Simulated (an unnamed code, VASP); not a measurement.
**HfN in two plane-wave programs**

Aim: how closely do two programs agree when they are given the same cell, functional and k mesh? The cell is taken from a series of runs on this material, whose earlier steps may have relaxed, scaled, displaced or heated it; both programs get it as it stands.

Calculated with the unnamed code; plane waves, with VASP 6.6.1 beside it; LDA.

**1. The structure**

It takes space group I4/mmm (No. 139, tetragonal). Conventional cell: a = 3.151 Å, b = 3.151 Å, c = 4.558 Å, α = 90.00°, β = 90.00°, γ = 90.00°. Nearest to N lie 6 Hf at 2.23 to 2.28 Å. Nearest to Hf lie 6 N at 2.23 to 2.28 Å. Farther neighbours and most contacts between anions are not listed.

**2. VASP: zone-centre phonons, LDA**

Second derivatives magnify differences that forces hide, and they need a tight electronic threshold.

Lines of VASP's logs that name or quote its potential files are left out.

The input, INCAR:

```
SYSTEM = HfN
PREC = Accurate
ENCUT = 600
EDIFF = 1E-08
NELM = 120
ISMEAR = 1
SIGMA = 0.2
LREAL = .FALSE.
ALGO = Normal
GGA = CA
NBANDS = 13
LASPH = .TRUE.
LORBIT = 11
LWAVE = .FALSE.
LCHARG = .FALSE.
ISIF = 2
IBRION = 8
GGA_COMPAT = .FALSE.
KPAR = 2
```

The input, POSCAR:

```
HfN
1.0
    0.0000000000      2.2281030361      2.2787506443
    2.2281030361      0.0000000000      2.2787506443
    2.2281030361      2.2281030361      0.0000000000
N Hf
1 1
Direct
    0.5000000000      0.5000000000      0.5000000000
    0.0000000000      0.0000000000      0.0000000000
```

The input, KPOINTS:

```
Automatic mesh
0
Gamma
16 16 16
0 0 0
```

PAW data sets: N and Hf_pv (LDA family, release 64).

The run is started by

```
> mpirun -np 2 vasp_std
```

Numbers of over 12 decimals in the logs are rounded to 6 here.

Output:

```text
[banner, memory and clock lines left out]
running    2 mpi-ranks, on    1 nodes
 distrk:  each k-point on    1 cores,    2 groups
 distr:  one band on    1 cores,    1 groups

 POSCAR found type information on POSCAR N Hf
 POSCAR found :  2 types and       2 ions
 LDA part: xc-table for (Slater(with rela. corr.)+CA(PZ))
 , standard interpolation
 POSCAR, INCAR and KPOINTS ok, starting setup
 FFT: planning ... GRIDC
 FFT: planning ... GRID_SOFT
 FFT: planning ... GRID
 WAVECAR not read
 entering main loop
       N       E                     dE             d eps       ncg     rms          rms(c)
DAV:   1     0.398026004463E+02    0.39803E+02   -0.86428E+03  9106   0.122E+03
DAV:   2    -0.247323573782E+02   -0.64535E+02   -0.60503E+02 12026   0.250E+02
DAV:   3    -0.268293452769E+02   -0.20970E+01   -0.20790E+01 11096   0.355E+01
DAV:   4    -0.268394540263E+02   -0.10109E-01   -0.10106E-01  9926   0.281E+00
DAV:   5    -0.268395335133E+02   -0.79487E-04   -0.79485E-04 10941   0.206E-01    0.522E+01
DAV:   6    -0.239972234988E+02    0.28423E+01   -0.96046E+00  9889   0.238E+01    0.443E+01
DAV:   7    -0.238885057005E+02    0.10872E+00   -0.49341E-01 10217   0.572E+00    0.274E+01
DAV:   8    -0.238582098286E+02    0.30296E-01   -0.11588E-01 10729   0.297E+00    0.548E+00
DAV:   9    -0.238525773157E+02    0.56325E-02   -0.20285E-02 10394   0.111E+00    0.191E+00
DAV:  10    -0.238523009166E+02    0.27640E-03   -0.15325E-03 10839   0.358E-01    0.287E-01
DAV:  11    -0.238522667572E+02    0.34159E-04   -0.11441E-04 10525   0.104E-01    0.179E-02
DAV:  12    -0.238522670395E+02   -0.28231E-06   -0.68059E-06 11174   0.239E-02    0.274E-03
DAV:  13    -0.238522670177E+02    0.21809E-07   -0.72069E-08 10506   0.265E-03    0.546E-03
DAV:  14    -0.238522670150E+02    0.27014E-08   -0.10076E-08  6666   0.912E-04
   1 F= -.23852267E+02 E0= -.23852217E+02  d E =-.149537E-03
 Linear response reoptimize wavefunctions to high precision
DAV:   1    -0.238522670148E+02    0.20350E-09   -0.88448E-10  7378   0.289E-04
DAV:   2    -0.238522670148E+02   -0.90949E-11   -0.12020E-10  4742   0.949E-05
 Linear response DOF=           4
 Linear response progress:
  Degree of freedom:   1/  4
       N       E                     dE             d eps       ncg     rms          rms(c)
RMM:   1    -0.230168863129E+00   -0.23017E+00    0.16441E-01 34773   0.298E+00
RMM:   2    -0.227995868003E+00    0.21730E-02   -0.39813E-03 25427   0.461E-01    0.674E-01
RMM:   3    -0.228880505916E+00   -0.88464E-03   -0.57098E-04 22808   0.148E-01    0.370E-01
RMM:   4    -0.230354841979E+00   -0.14743E-02   -0.45072E-04 22828   0.132E-01    0.491E-02
RMM:   5    -0.230323251372E+00    0.31591E-04   -0.12714E-05 27323   0.264E-02    0.191E-02
RMM:   6    -0.230287043422E+00    0.36208E-04   -0.70983E-07 27288   0.579E-03    0.123E-02
RMM:   7    -0.230278689529E+00    0.83539E-05   -0.82948E-08 27804   0.201E-03    0.571E-03
RMM:   8    -0.230278403735E+00    0.28579E-06   -0.61147E-09 30018   0.378E-04    0.151E-03
RMM:   9    -0.230279857557E+00   -0.14538E-05   -0.44708E-09 28827   0.131E-04    0.615E-05
RMM:  10    -0.230279924384E+00   -0.66827E-07    0.97327E-09 31111   0.239E-05    0.108E-04
RMM:  11    -0.230279873597E+00    0.50787E-07   -0.17700E-09 29426   0.776E-06    0.121E-05
RMM:  12    -0.230279886910E+00   -0.13313E-07   -0.77258E-09 26479   0.247E-06    0.410E-06
RMM:  13    -0.230279886207E+00    0.70331E-09   -0.45538E-09 17889   0.104E-06    0.126E-06
 first order change of Fermi-energy   0.18103E-03
 force on displaced ion       1 direction 1 : -13.218   0.000   0.000
 Linear response progress:
  Degree of freedom:   2/  4
       N       E                     dE             d eps       ncg     rms          rms(c)
RMM:   1    -0.227852298320E+00   -0.22785E+00    0.16508E-01 19450   0.293E+00
RMM:   2    -0.226569292684E+00    0.12830E-02   -0.35576E-03 14288   0.439E-01    0.535E-01
RMM:   3    -0.227433406742E+00   -0.86411E-03   -0.53654E-04 12726   0.142E-01    0.293E-01
RMM:   4    -0.228834018660E+00   -0.14006E-02   -0.43322E-04 12705   0.127E-01    0.432E-02
RMM:   5    -0.228799975105E+00    0.34044E-04   -0.12126E-05 15341   0.253E-02    0.164E-02
RMM:   6    -0.228772559841E+00    0.27415E-04   -0.56423E-07 15303   0.481E-03    0.110E-02
RMM:   7    -0.228765032360E+00    0.75275E-05   -0.65407E-08 15605   0.169E-03    0.525E-03
RMM:   8    -0.228766592365E+00   -0.15600E-05   -0.54054E-09 16491   0.388E-04    0.855E-04
RMM:   9    -0.228767497957E+00   -0.90559E-06   -0.20271E-08 16386   0.101E-04    0.157E-04
RMM:  10    -0.228767564855E+00   -0.66897E-07    0.13893E-08 17434   0.220E-05    0.695E-05
RMM:  11    -0.228767529286E+00    0.35569E-07    0.11760E-08 16147   0.544E-06    0.108E-05
RMM:  12    -0.228767534868E+00   -0.55821E-08   -0.78827E-09 13864   0.213E-06    0.462E-06
 first order change of Fermi-energy   0.30063E-03
 force on displaced ion       1 direction 3 :   0.000   0.000 -10.007
 Linear response progress:
  Degree of freedom:   3/  4
       N       E                     dE             d eps       ncg     rms          rms(c)
RMM:   1    -0.206273611307E+00   -0.20627E+00    0.35062E+00 18634   0.114E+01
RMM:   2    -0.202978095464E+00    0.32955E-02   -0.26323E-02 24635   0.118E+00    0.664E-01
RMM:   3    -0.202437965107E+00    0.54013E-03   -0.68558E-04 29718   0.134E-01    0.354E-01
RMM:   4    -0.201936948799E+00    0.50102E-03   -0.81801E-05 32542   0.579E-02    0.153E-01
RMM:   5    -0.201676528030E+00    0.26042E-03   -0.14673E-05 34479   0.244E-02    0.173E-02
RMM:   6    -0.201692454902E+00   -0.15927E-04   -0.53896E-06 32084   0.107E-02    0.124E-02
RMM:   7    -0.201693086043E+00   -0.63114E-06    0.19847E-06 34942   0.228E-03    0.969E-03
RMM:   8    -0.201692960517E+00    0.12553E-06   -0.46741E-06 35847   0.702E-04    0.219E-03
RMM:   9    -0.201692811409E+00    0.14911E-06   -0.32653E-06 36675   0.263E-04    0.438E-04
RMM:  10    -0.201692916333E+00   -0.10492E-06   -0.20361E-06 36818   0.922E-05    0.126E-04
RMM:  11    -0.201692962047E+00   -0.45714E-07   -0.10055E-06 35790   0.398E-05    0.261E-05
RMM:  12    -0.201692967103E+00   -0.50564E-08   -0.51862E-07 35206   0.202E-05    0.229E-05
RMM:  13    -0.201692972243E+00   -0.51402E-08   -0.27121E-07 27113   0.102E-05    0.119E-05
RMM:  14    -0.201692974004E+00   -0.17608E-08   -0.14126E-07 24148   0.586E-06    0.982E-06
RMM:  15    -0.201692975827E+00   -0.18231E-08   -0.79877E-08 23453   0.366E-06    0.956E-07
 first order change of Fermi-energy  -0.13769E-03
 force on displaced ion       2 direction 1 : -13.217   0.000   0.000
 Linear response progress:
  Degree of freedom:   4/  4
       N       E                     dE             d eps       ncg     rms          rms(c)
RMM:   1    -0.207620356214E+00   -0.20762E+00    0.33800E+00 10649   0.112E+01
RMM:   2    -0.204970227401E+00    0.26501E-02   -0.25651E-02 13897   0.116E+00    0.546E-01
RMM:   3    -0.204548627149E+00    0.42160E-03   -0.63251E-04 16594   0.124E-01    0.279E-01
RMM:   4    -0.204152187278E+00    0.39644E-03   -0.52555E-05 18092   0.460E-02    0.136E-01
RMM:   5    -0.203886162028E+00    0.26603E-03   -0.11804E-05 18720   0.227E-02    0.124E-02
RMM:   6    -0.203896993335E+00   -0.10831E-04   -0.26744E-06 18002   0.847E-03    0.850E-03
RMM:   7    -0.203898056551E+00   -0.10632E-05    0.56013E-06 19633   0.189E-03    0.708E-03
RMM:   8    -0.203897523841E+00    0.53271E-06   -0.33407E-07 19675   0.578E-04    0.168E-03
RMM:   9    -0.203897281478E+00    0.24236E-06   -0.68171E-07 20509   0.209E-04    0.229E-04
RMM:  10    -0.203897327576E+00   -0.46098E-07   -0.66567E-07 20193   0.750E-05    0.629E-05
RMM:  11    -0.203897344545E+00   -0.16969E-07   -0.38857E-07 19999   0.338E-05    0.368E-06
RMM:  12    -0.203897337744E+00    0.68013E-08   -0.20797E-07 18466   0.158E-05    0.614E-06
RMM:  13    -0.203897334180E+00    0.35634E-08   -0.12226E-07 14563   0.804E-06    0.102E-05
RMM:  14    -0.203897333165E+00    0.10146E-08   -0.68195E-08 12365   0.446E-06    0.731E-06
 first order change of Fermi-energy  -0.19851E-03
 force on displaced ion       2 direction 3 :   0.000   0.000 -10.004
 Linear response finished
```

Parts of OUTCAR (step 2):

```text
ion  position               nearest neighbor table
   1  0.500  0.500  0.500-   2 2.23   2 2.23   2 2.23   2 2.23   2 2.28   2 2.28
   2  0.000  0.000  0.000-   1 2.23   1 2.23   1 2.23   1 2.23   1 2.28   1 2.28

  LATTYP: Found a body centered tetragonal cell.
 ALAT       =     3.1510135320
 C/A-ratio  =     1.4463604305

 Subroutine GETGRP returns: Found 16 space group operations
 (whereof 16 operations were pure point group operations)

The static configuration has the point symmetry D_4h.

 Found    349 irreducible k-points:

   k-points           NKPTS =    349   k-points in BZ     NKDIM =    349   number of bands    NBANDS=     13

   dimension x,y,z NGX =    28 NGY =   28 NGZ =   28
   dimension x,y,z NGXF=    56 NGYF=   56 NGZF=   56

   ENCUT  =  600.0 eV  44.10 Ry    6.64 a.u.   6.37  6.37  6.29*2*pi/ulx,y,z

   NELECT =      15.0000    total number of electrons

 k-points in reciprocal lattice and weights: Automatic mesh
   0.00000000  0.00000000  0.00000000       0.000
   0.06250000  0.00000000  0.00000000       0.002
   0.12500000  0.00000000  0.00000000       0.002
   0.18750000 -0.00000000  0.00000000       0.002
   0.25000000  0.00000000  0.00000000       0.002
   0.31250000 -0.00000000  0.00000000       0.002
   0.37500000 -0.00000000  0.00000000       0.002
   0.43750000 -0.00000000  0.00000000       0.002
   0.50000000  0.00000000  0.00000000       0.001
[...]
-0.31250000  0.18750000  0.50000000       0.001
  -0.25000000  0.25000000  0.50000000       0.000

 average (electrostatic) potential at core
       1 -61.1594       2 -34.7364

  Total       -0.1841167     -0.1841167     -1.8425032      0.0000000      0.0000000      0.0000000
  in kB      -13.0378617    -13.0378617   -130.4732533      0.0000000      0.0000000      0.0000000
  external PRESSURE =     -52.1829922 kB  Pullay stress =       0.0000000 kB

  energy-cutoff  :      600.00
  volume of cell :       22.63
      direct lattice vectors                 reciprocal lattice vectors
     0.000000000  2.228103036  2.278750644    -0.224406139  0.224406139  0.219418479
     2.228103036  0.000000000  2.278750644     0.224406139 -0.224406139  0.219418479
     2.228103036  2.228103036  0.000000000     0.224406139  0.224406139 -0.219418479

 POSITION                                       TOTAL-FORCE (eV/Angst)
 -----------------------------------------------------------------------------------
      2.22810      2.22810      2.27875        -0.000000     -0.000000      0.000000
      0.00000      0.00000      0.00000         0.000000      0.000000     -0.000000
 -----------------------------------------------------------------------------------
    total drift:                                0.000000      0.000000      0.000000

 Eigenvectors and eigenvalues of the dynamical matrix
 ----------------------------------------------------

   1 f  =   15.774276 THz    99.112697 2PiTHz  526.173200 cm-1    65.237133 meV
             X         Y         Z           dx          dy          dz
      2.228103  2.228103  2.278751     0.962948   -0.000000    0.000000
      0.000000  0.000000  0.000000    -0.269688    0.000000    0.000000

   2 f  =   15.774276 THz    99.112697 2PiTHz  526.173200 cm-1    65.237133 meV
             X         Y         Z           dx          dy          dz
      2.228103  2.228103  2.278751     0.000000    0.962948   -0.000000
      0.000000  0.000000  0.000000     0.000000   -0.269688    0.000000

   3 f  =   13.725234 THz    86.238191 2PiTHz  457.824541 cm-1    56.762983 meV
             X         Y         Z           dx          dy          dz
      2.228103  2.228103  2.278751    -0.000000   -0.000000   -0.962955
      0.000000  0.000000  0.000000     0.000000   -0.000000    0.269662

   4 f/i=    0.000125 THz     0.000784 2PiTHz    0.004164 cm-1     0.000516 meV
             X         Y         Z           dx          dy          dz
      2.228103  2.228103  2.278751    -0.017605   -0.269113   -0.000000
      0.000000  0.000000  0.000000    -0.062860   -0.960894   -0.000000

   5 f/i=    0.000125 THz     0.000784 2PiTHz    0.004164 cm-1     0.000516 meV
             X         Y         Z           dx          dy          dz
      2.228103  2.228103  2.278751    -0.269113    0.017605    0.000000
      0.000000  0.000000  0.000000    -0.960894    0.062860    0.000000

   6 f/i=    0.000487 THz     0.003063 2PiTHz    0.016259 cm-1     0.002016 meV
             X         Y         Z           dx          dy          dz
      2.228103  2.228103  2.278751     0.000000   -0.000000    0.269662
      0.000000  0.000000  0.000000     0.000000   -0.000000    0.962955

 ELASTIC MODULI CONTR FROM IONIC RELAXATION (kBar)
 Direction    XX          YY          ZZ          XY          YZ          ZX
 --------------------------------------------------------------------------------
 XX           0.0000      0.0000      0.0000      0.0000      0.0000      0.0000
 YY           0.0000      0.0000      0.0000      0.0000      0.0000      0.0000
 ZZ           0.0000      0.0000      0.0000      0.0000      0.0000      0.0000
 XY           0.0000      0.0000      0.0000      0.0000      0.0000      0.0000
 YZ           0.0000      0.0000      0.0000      0.0000      0.0000      0.0000
 ZX           0.0000      0.0000      0.0000      0.0000      0.0000      0.0000
 --------------------------------------------------------------------------------
```

Harder data sets than Hf_pv exist (the GW ones), and pressures, volumes and forces can shift noticeably with them.

(Part 1 of 2 ends here.)

[Lines on the potential files, build, host, timing and source positions are cut from VASP's logs without a mark.]

[Logs are printed without paths, hosts, clocks, repeated set-up lines and the standing remarks that a program may print on its own settings, such as how far it seeks lower states.]

[Hosts, paths, dates, database ids (printed as entryN), source tags and the programs' standing remarks are cut or masked in the printed files.]

[VASP runs that did not converge can be left out without a line of their own.]
